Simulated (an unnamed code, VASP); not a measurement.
## TaS2 in two plane-wave programs

Wanted: the spread between two codes on one cell, functional and k mesh. The cell is taken from a series of runs on this material, whose earlier steps may have relaxed, scaled, displaced or heated it; both programs get it as it stands.

Program: the unnamed code. Level of theory: plane waves, with VASP 6.6.1 beside it; LDA. Results are calculated unless marked as measured.

**1. The starting structure**

It takes space group P-3m1 (No. 164, trigonal). The conventional cell has a = 3.292 Å, b = 3.292 Å, c = 5.724 Å, α = 90.00°, β = 90.00°, γ = 120.00°. Nearest to Ta lie 6 S at 2.44 Å. S has 3 Ta at 2.44 Å nearest. Farther neighbours and most contacts between anions are not listed.

**2. The unnamed code: zone-centre phonons, LDA**

The unnamed code runs on its PAW soft_1 files.

Second derivatives magnify differences that forces hide, and they need a tight electronic threshold.

The input, input.yaml:

```yaml
crystal:
  lattice:
    - [3.2923269691, 0.0, 0.0]
    - [-1.6461634845, 2.8512387928, 0.0]
    - [0.0, 0.0, 5.7242262687]
  atoms:
    - { symbol: Ta, position: [0.0, 0.0, 0.0] }
    - { symbol: S, position: [0.3333333333, 0.6666666667, 0.2683387782] }
    - { symbol: S, position: [0.6666666667, 0.3333333333, 0.7316612218] }
kpoints:
  mp_grid: { grid: [15, 15, 8] }
hamiltonian:
  xc: lda
  pseudopotentials: { kind: paw, paw: { folder: soft_1 }, xc_functional: pbe }
scf:
  occupations: { method: methfessel_paxton, width: 0.2 }
output:
  eigenvalues: true
phonons:
  method: dfpt
```

On the command line:

```bash
> dft run input.yaml --threads 4 --pin off --max-ram 16384MiB --backend cpu --events-out ev --progress --plain --runs-dir out
```

Numbers of over 12 decimals in the logs are rounded to 6 here.

The log of the run:

```text
Engine: dft, aarch64-unknown-linux-gnu
Pseudopotentials: kind: paw
Pseudopotential: Ta, paw, valence charge 13, recommended cutoff 420 eV (normal), soft_1/Ta.paw
Pseudopotential: S, paw, valence charge 6, recommended cutoff 420 eV (normal), soft_1/S.paw
Functional definition: SPW92
  exchange = slater_x
  correlation = pw_c
Crystal: 3 atoms, lattice volume = 53.735 Å³
Basis set: ecut = 420 eV, 1051 PW (Γ), exchange–correlation on 48×48×80 points (8 copies of the dense FFT grid, shifted against one another)
Bands: 17, of which v1, the nominal top of the filled ones, is band 13 counted from 1 (12 counted from 0)
Symmetry: 12 space group operations
k-points: 488 of 1800 (irreducible under 2 space group operations, time reversal used)
Non-local potential: Ta, projectors of the file, l = 0: 3, l = 1: 2, l = 2: 2, l = 3: 1
Non-local potential: S, projectors of the file, l = 0: 2, l = 1: 2, l = 2: 1
PAW form: soft (Blöchl's): semilocal exchange-correlation on the pseudo side does not see the compensation charge
PAW frozen core: Ta, regenerated for the run's functional, and the local potential with it (the file was generated under x = pbe(κ = 0.804, μ = 0.219515), c = pbe(β = 0.066725))
PAW frozen core: S, regenerated for the run's functional, and the local potential with it (the file was generated under x = pbe(κ = 0.804, μ = 0.219515), c = pbe(β = 0.066725))
PAW one-centre angular grid: Ta, 590 points (default); XC on 64 Gauss nodes
PAW one-centre angular grid: S, 110 points (default); XC on 64 Gauss nodes
Initial density: superposition of atomic densities (chi_scale 0.1, normalization cell, long waves kept (reshape's long-wave potential 0.07 eV rms))
Initial wavefunctions: pseudopotential atomic-orbital guess
Functional: x = slater, c = lda
SCF iter   1: F=—  HF=-11427.539040 eV  |F-HF|=—  |Δ(HF+E_count)|=         —  Δρ=6.50e-2  dr2=9.71e0  ethr=3.10e-3  ⟨swp⟩=5.8  Hψ=48536  notcnv=0
preconditioner: auto → Kerker (q_TF=auto, 2.402 Å⁻¹)  [metal: Δε(μ)=0.026 eV  Ē_g=8.553 eV  σ=0.200 eV  W_gap=0.11  n_scr=10 (ndim 8)  ℏωp=20.9 eV  f_vac=0.000  D(μ)=1.87/eV (n_scr^D=22)]
SCF iter   2: F=—  HF=-11426.508869 eV  |F-HF|=—  |Δ(HF+E_count)|=    1.03e0  S|Δr|=    0.00e0  Δρ=3.87e-2  dr2=4.06e0  ethr=3.10e-3  ⟨swp⟩=3.0  Hψ=15129  notcnv=0
SCF iter   3: F=—  HF=-11425.774613 eV  |F-HF|=—  |Δ(HF+E_count)|=   7.34e-1  S|Δr|=    0.00e0  Δρ=8.86e-3  dr2=8.32e-2  ethr=3.10e-3  ⟨swp⟩=3.3  Hψ=15800  notcnv=0
SCF iter   4: F=—  HF=-11425.755223 eV  |F-HF|=—  |Δ(HF+E_count)|=   1.94e-2  S|Δr|=    0.00e0  Δρ=2.07e-3  dr2=3.98e-3  ethr=3.33e-4  ⟨swp⟩=2.2  Hψ=14649  notcnv=0
SCF iter   5: F=—  HF=-11425.754578 eV  |F-HF|=—  |Δ(HF+E_count)|=   6.45e-4  S|Δr|=    0.00e0  Δρ=9.39e-4  dr2=7.71e-4  ethr=1.59e-5  ⟨swp⟩=2.2  Hψ=11987  notcnv=0
SCF iter   6: F=—  HF=-11425.754495 eV  |F-HF|=—  |Δ(HF+E_count)|=   8.31e-5  S|Δr|=    0.00e0  Δρ=1.71e-4  dr2=2.34e-5  ethr=3.08e-6  ⟨swp⟩=2.0  Hψ=12108  notcnv=0
SCF iter   7: F=—  HF=-11425.754495 eV  |F-HF|=—  |Δ(HF+E_count)|=   2.08e-7  S|Δr|=    0.00e0  Δρ=3.62e-5  dr2=1.22e-6  ethr=9.38e-8  ⟨swp⟩=2.2  Hψ=12126  notcnv=0
SCF iter   8: F=—  HF=-11425.754497 eV  |F-HF|=—  |Δ(HF+E_count)|=   1.69e-6  S|Δr|=    0.00e0  Δρ=1.10e-5  dr2=7.87e-8  ethr=4.86e-9  ⟨swp⟩=2.1  Hψ=12221  notcnv=0
SCF iter   9: F=—  HF=-11425.754497 eV  |F-HF|=—  |Δ(HF+E_count)|=   5.32e-9  S|Δr|=    0.00e0  Δρ=2.63e-6  dr2=5.27e-9  ethr=3.15e-10  ⟨swp⟩=2.6  Hψ=12956  notcnv=0
SCF iter  10: F=—  HF=-11425.754497 eV  |F-HF|=—  |Δ(HF+E_count)|=   1.48e-9  S|Δr|=    0.00e0  Δρ=3.24e-7  dr2=5.91e-11  ethr=2.11e-11  ⟨swp⟩=2.3  Hψ=13031  notcnv=0
SCF iter  11: F=-11425.754497 eV  HF=-11425.754497 eV  |F-HF|=1.82e-12  |Δ(HF+E_count)|=  1.82e-11  S|Δr|=    0.00e0  Δρ=9.08e-8  dr2=4.92e-12  ethr=1.00e-12  ⟨swp⟩=7.3  Hψ=42773  notcnv=0
SCF 1 converged in 11 iterations: F = -11425.754497 eV  dr2 = 4.92e-12
  greatest PAW one-centre occupation: 0.999 electrons in one spin orbital (limit 2), on the Ta atom at site 0 (counted from 0), in its partial waves of l = 0
DFPT response loops at Γ: preconditioner auto → Kerker (q_TF=auto, 2.402 Å⁻¹) (partly filled bands, converged f_vac=0.001); β = 1.00, the filter's whole step (`scf.mixing.beta` (0.50) is not read by the response loops under this deck's `scf.mixing.preconditioner`; to damp them name `kerker` or `kerker_dos`, under which they read `scf.mixing.beta`, and type it under 1.00, their step now; both keys bind the ground state too); Broyden in place of MSR1
SCF converged after 11 iterations
Stability not checked: this state was not tested for a lower state beside it, because cold or Methfessel-Paxton smearing, or corrected tetrahedra, fill the levels in a way that the test cannot read (fill_not_monotonic; see scf.lower_state_search)
Free energy (F): -11425.754497 eV
Harris-Foulkes:  -11425.754497 eV  (|F-HF|=1.82e-12)
Internal energy: -11425.754580 eV  (E = F + TS)
E sigma→0 (E₀):  -11425.754517 eV
Entropy (-TS):   0.000083 eV (0.028 meV/atom)
Fermi energy:    11.262810 eV
--- Per-component energies (eV) ---
  E_band       = -168.519996
  E_kinetic    = 607.482477
  E_local      = -1278.165223  (includes V_loc(G=0)·N_el)
  E_nonlocal   = 65.874070
  E_hartree    = 483.147371
  E_xc         = -496.075773
  E_vxc        = -401.469237  (∫ρ·V_xc dr)
  E_paw        = -9211.814428  (= ΣΔE_a)
  E_vpaw       = -128.536920  (= ΣTr[D̂ρ^β])
  E_aug_tail   = 0.000109  (compensation charges beyond the density's cutoff)
  E_ewald      = -1596.768575
  E_core_change = 0.565392  (= ΣΔE_core)
  E_smearing   = 0.000083  (= −TS)
  E_closure    = -0.000000  (closes the sum)
  Σ components = -11425.754497   (vs F -11425.754497, Δ=0.00e0)
--- Band table (eV; the first three rows and the last of 488) ---
  k-point 0: bands = [... 9 lower, 10.2911, 10.8098, 10.8098, 11.1313, 11.4578, 11.4578, 15.0594, 15.0594]
  k-point 1: bands = [... 9 lower, 9.6794, 10.7703, 10.7703, 11.4511, 11.4511, 11.5782, 15.1490, 15.1490]
  k-point 2: bands = [... 9 lower, 8.7236, 10.6787, 10.6787, 11.4346, 11.4346, 12.0680, 15.3716, 15.3716]
  k-point 487: bands = [... 9 lower, 7.2631, 7.4545, 8.5540, 11.9924, 12.6053, 14.4002, 14.9633, 17.0064]
--- Phonons (Γ-DFPT): 4 representative perturbations + reference, on 488 of 1800 k-points (Σ response iterations 12) ---
  k mesh reduced under 2 symmetry operations, with k and −k counted as one. Each operation leaves every solved perturbation unchanged. A smaller set is not used because it would not reduce the number of displacements times k-points to solve
  ASR residual: 4.048e-5 → 0.000e0 eV/Å²; symmetrization residual: 3.638e-6 eV/Å²
  ASR residual per site (eV/Å²): 7.11e-6 4.05e-5 4.05e-5
  Γ frequencies (cm⁻¹): 0.00 0.00 0.00 233.69 233.69 272.01 272.01 377.71 380.39
  non-analytic LO–TO correction: not included (Born effective charges unavailable; polar crystals: no LO–TO splitting at Γ)
```

The job ended after 44 s (4 threads of Arm Neoverse V1, shared host; peak memory 1.4 GiB).

(Continued in part 2 of 2.)

[Lines on the potential files, build, host, timing and source positions are cut from VASP's logs without a mark.]

[Logs are printed without paths, hosts, clocks, repeated set-up lines and the standing remarks that a program may print on its own settings, such as how far it seeks lower states.]

[Hosts, paths, dates, database ids (printed as entryN), source tags and the programs' standing remarks are cut or masked in the printed files.]

[VASP runs that did not converge can be left out without a line of their own.]
